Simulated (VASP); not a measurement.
# GaPt (P2_13) in VASP: further runs

One crystal, GaPt, is run at these levels: PBEsol, LDA, r2SCAN; tasks: band structure, density of states.

All numbers are computed with VASP 6.6.1; they aren't measurements. Logs are shortened: lines on timing, memory, paths and dates and some standing lists are left out, and cuts for length are marked.

## (1) Starting point

Symmetry: P2_13, No. 198, cubic system. Conventional cell: a = 4.903 Å, b = 4.903 Å, c = 4.903 Å, α = 90.00°, β = 90.00°, γ = 90.00°. Ga (site symmetry 3) is surrounded by 7 Pt at 2.59 to 2.67 Å. Pt (site symmetry 3) is surrounded by 7 Ga at 2.59 to 2.67 Å.

The cell is a database's computed one.

## (2) Band structure, PBEsol

File INCAR:

```
PREC = Accurate
ENCUT = 520
EDIFF = 1E-6
ISMEAR = 1
SIGMA = 0.1
LREAL = False
LASPH = True
NELM = 80
ALGO = Fast
ISIF = 2
LWAVE = False
LCHARG = False
LMAXMIX = 4
GGA = PS
KPAR = 4
```

File KPOINTS:

```
regular mesh
0
Gamma
  8 8 8
```

File POSCAR:

```
GaPt                                    
1.0
    4.9033075710      0.0000000000      0.0000000000
    0.0000000000      4.9033075710     -0.0000000000
   -0.0000000000      0.0000000000      4.9033075710
  Ga              Pt            
     4     4
Direct
     0.0931818668664574    0.0931818668664574    0.0931818668664574
     0.4068181331335426    0.9068181331335425    0.5931818668664575
     0.9068181331335425    0.5931818668664575    0.4068181331335426
     0.5931818668664575    0.4068181331335426    0.9068181331335425
     0.3984066368294047    0.3984066368294047    0.3984066368294047
     0.1015933631705953    0.6015933631705953    0.8984066368294047
     0.6015933631705953    0.8984066368294047    0.1015933631705953
     0.8984066368294047    0.1015933631705953    0.6015933631705953
```

File KPOINTS_OPT:

```
explicit points
158
Reciprocal
 0.0000000000  0.0000000000  0.0000000000 1
 0.0000000000  0.0357142857  0.0000000000 1
 0.0000000000  0.0714285714  0.0000000000 1
 0.0000000000  0.1071428571  0.0000000000 1
 0.0000000000  0.1428571429  0.0000000000 1
 0.0000000000  0.1785714286  0.0000000000 1
[... 150 lines left out ...]
 0.0193866600  0.4806133400  0.0000000000 1
-0.0193866600  0.5193866600  0.0000000000 1
```

Potentials or basis: VASP PAW PBE potentials, release 64 (Ga_d, Pt).

On the command line:

```
> cat potpaw_PBE.64/Ga_d/POTCAR potpaw_PBE.64/Pt/POTCAR > POTCAR
> mpirun -np 4 vasp_std > vasp.out
```

OUTCAR:

```text
PREC = Accurate
   ENCUT = 520
   EDIFF = 1E-6
   ISMEAR = 1
   LREAL = False
   LASPH = True
   NELM = 80
   ISIF = 2
   GGA = PS

 ion  position               nearest neighbor table
   1  0.093  0.093  0.093-   5 2.59   6 2.59   7 2.59   8 2.59   6 2.67   8 2.67   7 2.67
   2  0.407  0.907  0.593-   6 2.59   5 2.59   7 2.59   8 2.59   7 2.67   5 2.67   8 2.67
   3  0.907  0.593  0.407-   7 2.59   6 2.59   5 2.59   8 2.59   8 2.67   6 2.67   5 2.67
   4  0.593  0.407  0.907-   8 2.59   6 2.59   7 2.59   5 2.59   6 2.67   5 2.67   7 2.67
   5  0.398  0.398  0.398-   1 2.59   2 2.59   3 2.59   4 2.59   2 2.67   4 2.67   3 2.67   6 3.02
                             7 3.02   8 3.02   6 3.02   7 3.02   8 3.02
   6  0.102  0.602  0.898-   2 2.59   1 2.59   3 2.59   4 2.59   3 2.67   1 2.67   4 2.67   8 3.02
                             5 3.02   5 3.02   8 3.02   7 3.02   7 3.02
   7  0.602  0.898  0.102-   3 2.59   2 2.59   1 2.59   4 2.59   4 2.67   2 2.67   1 2.67   8 3.02
                             5 3.02   8 3.02   5 3.02   6 3.02   6 3.02
   8  0.898  0.102  0.602-   4 2.59   2 2.59   3 2.59   1 2.59   2 2.67   1 2.67   3 2.67   7 3.02
                             5 3.02   7 3.02   6 3.02   6 3.02   5 3.02

  LATTYP: Found a simple cubic cell.
 ALAT       =     4.9033075710

  Lattice vectors:

 A1 = (   4.9033075710,   0.0000000000,   0.0000000000)
 A2 = (   0.0000000000,   4.9033075710,   0.0000000000)
 A3 = (   0.0000000000,   0.0000000000,   4.9033075710)

Analysis of symmetry for initial positions (statically):
=====================================================================
 Subroutine PRICEL returns:
 Original cell was already a primitive cell.

 Routine SETGRP: Setting up the symmetry group for a
 simple cubic supercell.

 Subroutine GETGRP returns: Found 12 space group operations
 (whereof  3 operations were pure point group operations)
 out of a pool of 48 trial point group operations.

The static configuration has the point symmetry C_3 .
 The point group associated with its full space group is T   .

Analysis of symmetry for dynamics (positions and initial velocities):
=====================================================================
 Subroutine PRICEL returns:
 Original cell was already a primitive cell.

 Routine SETGRP: Setting up the symmetry group for a
 simple cubic supercell.

 Subroutine GETGRP returns: Found 12 space group operations
 (whereof  3 operations were pure point group operations)
 out of a pool of 48 trial point group operations.

The dynamic configuration has the point symmetry C_3 .
 The point group associated with its full space group is T   .

 Subroutine INISYM returns: Found 12 space group operations
 (whereof  3 operations are pure point group operations),
 and found     1 'primitive' translations

----------------------------------------------------------------------------------------

                                     Primitive cell

  volume of cell :     117.8874

  direct lattice vectors                    reciprocal lattice vectors
     4.903307571  0.000000000  0.000000000     0.203943968  0.000000000  0.000000000
     0.000000000  4.903307571  0.000000000     0.000000000  0.203943968  0.000000000
     0.000000000  0.000000000  4.903307571     0.000000000  0.000000000  0.203943968

  length of vectors
     4.903307571  4.903307571  4.903307571     0.203943968  0.203943968  0.203943968

  position of ions in fractional coordinates (direct lattice)
     0.093181867  0.093181867  0.093181867
     0.406818133  0.906818133  0.593181867
     0.906818133  0.593181867  0.406818133
     0.593181867  0.406818133  0.906818133
     0.398406637  0.398406637  0.398406637
     0.101593363  0.601593363  0.898406637
     0.601593363  0.898406637  0.101593363
     0.898406637  0.101593363  0.601593363

  ion indices of the primitive-cell ions
   primitive index   ion index
                 1           1
                 2           2
                 3           3
                 4           4
                 5           5
                 6           6
                 7           7
                 8           8

----------------------------------------------------------------------------------------

 KPOINTS: regular mesh

Automatic generation of k-mesh.
 Grid dimensions read from file:
 generate k-points for:    8    8    8

 Generating k-lattice:

  Cartesian coordinates                     Fractional coordinates (reciprocal lattice)
     0.025492996  0.000000000  0.000000000     0.125000000  0.000000000  0.000000000
     0.000000000  0.025492996  0.000000000     0.000000000  0.125000000  0.000000000
     0.000000000  0.000000000  0.025492996     0.000000000  0.000000000  0.125000000

  Length of vectors
     0.025492996  0.025492996  0.025492996

  Shift w.r.t. Gamma in fractional coordinates (k-lattice)
     0.000000000  0.000000000  0.000000000

 Subroutine IBZKPT returns following result:
 ===========================================

 Found     45 irreducible k-points:

 Following reciprocal coordinates:
            Coordinates               Weight
  0.000000  0.000000  0.000000      1.000000
  0.125000  0.000000  0.000000      6.000000
  0.250000  0.000000  0.000000      6.000000
  0.375000  0.000000  0.000000      6.000000
  0.500000  0.000000  0.000000      3.000000
  0.125000  0.125000  0.000000     12.000000
[... 16 lines left out ...]
  0.250000  0.125000  0.125000     24.000000
  0.375000  0.125000  0.125000     24.000000
 [... further k-points ...]
   k-points           NKPTS =     45   k-points in BZ     NKDIM =     45   number of bands    NBANDS=     55
   number of dos      NEDOS =    301   number of ions     NIONS =      8
   total plane-waves  NPLWV =  46656
   dimension x,y,z NGX =    36 NGY =   36 NGZ =   36
   dimension x,y,z NGXF=    72 NGYF=   72 NGZF=   72
   ions per type =               4   4
   NGX,Y,Z   is equivalent  to a cutoff of  12.21, 12.21, 12.21 a.u.
   NGXF,Y,Z  is equivalent  to a cutoff of  24.41, 24.41, 24.41 a.u.
 SYSTEM =  unknown system
   PREC   = accura    normal or accurate (medium, high low for compatibility)
   ISTART =      0    job   : 0-new  1-cont  2-samecut
   ICHARG =      2    charge: 1-file 2-atom 10-const
   ISPIN  =      1    spin polarized calculation?
   LNONCOLLINEAR =      F non collinear calculations
   LSORBIT =      F    spin-orbit coupling
   LASPH  =      T    aspherical Exc in radial PAW
   ENCUT  =  520.0 eV  38.22 Ry    6.18 a.u.   9.12  9.12  9.12*2*pi/ulx,y,z
   NELM   =     80;   NELMIN=  2; NELMDL= -5     # of ELM steps
   EDIFF  = 0.1E-05   stopping-criterion for ELM
   LREAL  =      F    real-space projection
   EDIFFG = 0.1E-04   stopping-criterion for IOM
   NSW    =      0    number of steps for IOM
   IBRION =     -1    ionic relax: 0-MD 1-quasi-New 2-CG
   NFREE  =      0    steps in history (QN), initial steepest desc. (CG)
   ISIF   =      2    stress and relaxation
   ISYM   =      2    0-nonsym 1-usesym 2-fastsym
   POTIM  = 0.5000    time-step for ionic-motion
   TEBEG  =    0.0;   TEEND  =   0.0 temperature during run
   PSTRESS=    0.0 pullay stress
   NELECT =      92.0000    total number of electrons
   NUPDOWN=      -1.0000    fix difference up-down
   EMIN   =  10.00;   EMAX   =-10.00  energy-range for DOS
   EFERMI =   0.00;   METHOD = LEGACY
   ISMEAR =     1;   SIGMA  =   0.10  broadening in eV -4-tet -1-fermi 0-gaus
   EFERMI_NEDOS =   21; number of points for ismear=-14 and -15
   IALGO  =     68    algorithm
   IMIX   =      4    mixing-type and parameters
     AMIX     =   0.40;   BMIX     =  1.00
     AMIX_MAG =   1.60;   BMIX_MAG =  1.00
  volume/ion in A,a.u.               =      14.74        99.44
  Fermi-wavevector in a.u.,A,eV,Ry     =   1.507237  2.848266 30.909230  2.271764
  Thomas-Fermi vector in A             =   2.617850
   LORBIT       =      0    0 simple, 1 ext, 2 COOP (PROOUT), +10 PAW based schemes
   GGA     = PS    functional components
   LHFCALC =     F    Hartree Fock is set to
   AEXX    =    0.0000 exact exchange contribution
   IVDW    =     0    specifies the selected vdW correction
   LEPSILON=     F    determine dielectric tensor
   LRPA    =     F    only Hartree local field effects (RPA)
 non-spin polarized calculation
 RMM-DIIS sequential band-by-band and
 Methfessel and Paxton  Order N= 1 SIGMA  =   0.10
  energy-cutoff  :      520.00
  volume of cell :      117.89
 maximum number of plane-waves:      3196
   NGX = 19   NGY = 19   NGZ = 19

 number of electron      91.9999985 magnetization

 Free energy of the ion-electron system (eV)
  ---------------------------------------------------
  ext. energy  EPLUGINS =         0.00000000
  ---------------------------------------------------
  free energy    TOTEN  =       -46.54328104 eV

  energy without entropy =      -46.54401630  energy(sigma->0) =      -46.54352612

 E-fermi :   9.6328     XC(G=0): -13.0977

 val. band max:        9.6176009236   @ k =   0.3750   0.3750   0.0000
 cond. band min:       9.6573810397   @ k =   0.5000   0.3750   0.0000
 fundamental gap:      0.0397801160
 Fermi energy:         9.6327595352

 k-point     1 :       0.0000    0.0000    0.0000
  band No.  band energies     occupation
      1      -5.3226      2.00000
      2      -5.3226      2.00000
      3      -5.3226      2.00000
      4      -5.3058      2.00000
      5      -5.3058      2.00000
      6      -5.3058      2.00000
[... 47 lines left out ...]
     54      14.6181      0.00000
     55      14.6280      0.00000

 k-point     2 :       0.1250    0.0000    0.0000
  band No.  band energies     occupation
      1      -5.3309      2.00000
      2      -5.3271      2.00000
      3      -5.3187      2.00000
      4      -5.3086      2.00000
      5      -5.3063      2.00000
      6      -5.2940      2.00000
[... 47 lines left out ...]
     54      14.2830      0.00000
     55      14.8327      0.00000
[... 1216 lines left out ...]
     54      14.5247      0.00000
     55      15.1353      0.00000

 k-point    24 :       0.3750    0.1250    0.1250
  band No.  band energies     occupation
      1      -5.3487      2.00000
      2      -5.3384      2.00000
      3      -5.3245      2.00000
      4      -5.3096      2.00000
      5      -5.2881      2.00000
      6      -5.2718      2.00000
[... 47 lines left out ...]
     54      14.8042      0.00000
     55      15.2447      0.00000

 [... further k-points ...]

------------------------ aborting loop because EDIFF is reached ----------------------------------------

  FORCE on cell =-STRESS in cart. coord.  units (eV):
  Direction    XX          YY          ZZ          XY          YZ          ZX
  --------------------------------------------------------------------------------------
  -------------------------------------------------------------------------------------
  Total       -0.0416227     -0.0416227     -0.0416227      0.0000000      0.0000000      0.0000000
  in kB       -0.5656835     -0.5656835     -0.5656835      0.0000000      0.0000000      0.0000000
  external PRESSURE =      -0.5656835 kB  Pullay stress =       0.0000000 kB

 VOLUME and BASIS-vectors are now :
 -----------------------------------------------------------------------------
  energy-cutoff  :      520.00
  volume of cell :      117.89
      direct lattice vectors                 reciprocal lattice vectors
     4.903307571  0.000000000  0.000000000     0.203943968  0.000000000  0.000000000
     0.000000000  4.903307571  0.000000000     0.000000000  0.203943968  0.000000000
     0.000000000  0.000000000  4.903307571     0.000000000  0.000000000  0.203943968

 POSITION                                       TOTAL-FORCE (eV/Angst)
 -----------------------------------------------------------------------------------
      0.45690      0.45690      0.45690        -0.001220     -0.001220     -0.001220
      1.99475      4.44641      2.90855         0.001220      0.001220     -0.001220
      4.44641      2.90855      1.99475         0.001220     -0.001220      0.001220
      2.90855      1.99475      4.44641        -0.001220      0.001220      0.001220
      1.95351      1.95351      1.95351        -0.001097     -0.001097     -0.001097
      0.49814      2.94980      4.40516         0.001097      0.001097     -0.001097
      2.94980      4.40516      0.49814         0.001097     -0.001097      0.001097
      4.40516      0.49814      2.94980        -0.001097      0.001097      0.001097
 -----------------------------------------------------------------------------------
    total drift:                                0.000001      0.000000     -0.000000

  FREE ENERGIE OF THE ION-ELECTRON SYSTEM (eV)
  ---------------------------------------------------
  free  energy   TOTEN  =       -46.5432810383 eV

  energy  without entropy=      -46.5440162957  energy(sigma->0) =      -46.54352612
```

Wall time 2.3 min (4 MPI ranks of AMD EPYC 9R45 (Zen 5), shared host); peak memory 0.47 GiB.

What came out:

- Free energy: -46.5433 eV
- Pressure: -0.1 GPa
- Band gap along the path: none (metal or under the smearing width)

Forces in eV/Å, atoms in the order of the input:
```
Ga  -0.001 -0.001 -0.001
Ga   0.001  0.001 -0.001
Ga   0.001 -0.001  0.001
Ga  -0.001  0.001  0.001
Pt  -0.001 -0.001 -0.001
Pt   0.001  0.001 -0.001
Pt   0.001 -0.001  0.001
Pt  -0.001  0.001  0.001
```

Levels at the corners of the path, in eV from the Fermi level:
```tsv
point	band 43	band 44	band 45	band 46	band 47	band 48	band 49	band 50
Γ	-1.45	-1.45	-0.17	-0.17	-0.17	3.28	3.28	3.28
X	-1.44	-1.44	-0.64	-0.64	1.33	1.33	2.02	2.02
X	-1.44	-1.44	-0.64	-0.64	1.33	1.33	2.02	2.02
M	-2.02	-2.02	0.38	0.38	0.85	0.85	2.59	2.59
M	-2.02	-2.02	0.38	0.38	0.85	0.85	2.59	2.59
Γ	-1.45	-1.45	-0.17	-0.17	-0.17	3.28	3.28	3.28
Γ	-1.45	-1.45	-0.17	-0.17	-0.17	3.28	3.28	3.28
R	-2.25	-2.25	-0.81	-0.81	-0.81	-0.81	5.62	5.62
R	-2.25	-2.25	-0.81	-0.81	-0.81	-0.81	5.62	5.62
X	-1.44	-1.44	-0.64	-0.64	1.33	1.33	2.02	2.02
M	-2.02	-2.02	0.38	0.38	0.85	0.85	2.59	2.59
R	-2.25	-2.25	-0.81	-0.81	-0.81	-0.81	5.62	5.62
```

Caveat: the PAW data sets were made with another functional, which shifts forces and pressure a little; spin-orbit coupling is left out, which moves the levels of the heavy elements.

(Continued in part 2 of 3.)
